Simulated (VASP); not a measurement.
Write the native input for VASP 6.6.1 that does the following.

| Quantity | Value |
| --- | --- |
| Task | relaxation of cell and atoms |
| Functional | PBE |
| Dispersion | D3(BJ) |
| Potentials or basis | VASP PAW PBE potentials, release 64 (As, Ru_pv) |
| Cutoff | 600 eV |
| k mesh | 6 × 6 × 10 |
| Occupations | gaussian, width 0.03 eV |
| Spin | no spin polarisation |
| Further INCAR settings | ALGO = Normal; EDIFF = 1e-06; IBRION = 2; EDIFFG = -0.01; NSW = 90; ISIF = 3 |

The structure of As2Ru (Anduoite) lies in POSCAR:

```
As2Ru
1.0
    5.4279000000      0.0000000000      0.0000000000
    0.0000000000      6.1834000000      0.0000000000
    0.0000000000      0.0000000000      2.9685000000
As Ru
4 2
Direct
    0.1700000000      0.3666000000      0.0000000000
    0.8300000000      0.6334000000      0.0000000000
    0.6700000000      0.1334000000      0.5000000000
    0.3300000000      0.8666000000      0.5000000000
    0.0000000000      0.0000000000      0.0000000000
    0.5000000000      0.5000000000      0.5000000000
```

These files were run (other wordings do the same):

INCAR

```
PREC = Accurate ; ENCUT = 600
EDIFF = 1E-6 ; ISMEAR = 0
SIGMA = 0.03 ; LREAL = False
LASPH = True ; NELM = 80
ALGO = Normal ; ISIF = 3
LWAVE = False ; LCHARG = False
GGA = PE ; IVDW = 12
IBRION = 2 ; NSW = 90
EDIFFG = -0.01 ; KPAR = 2
```

KPOINTS

```
Automatic mesh
0
Gamma
  6 6 10
```

Potentials or basis: VASP PAW PBE potentials, release 64 (As, Ru_pv).

Command:

```sh
$ cat potpaw_PBE.64/As/POTCAR potpaw_PBE.64/Ru_pv/POTCAR > POTCAR
$ mpirun -np 2 vasp_std > vasp.out
```

Results of the run:

```yaml
Relaxed_volume: 16.64 Å³/atom
Relaxed_cell: a = 5.441 Å, b = 6.183 Å, c = 2.967 Å, α = 90.00°, β = 90.00°, γ = 90.00°
Space_group_after_relaxing_to_0.05_Å: Pnnm (No. 58)
Energy_gained_by_relaxing: 0.6 meV/atom
Ionic_steps: 7
Pressure_after_relaxing: 0.0 GPa
Largest_force_after_relaxing: 0.007 eV/Å
Band_gap_on_the_k_mesh: 0.55 eV, indirect (least direct gap 0.92 eV)
Dispersion_energy_per_atom: -0.532 eV
```

It took 3.6 min on 2 MPI ranks on Intel(R) Xeon(R) 6975P-C (Granite Rapids), with other jobs on the host, peak memory 0.43 GiB a rank.
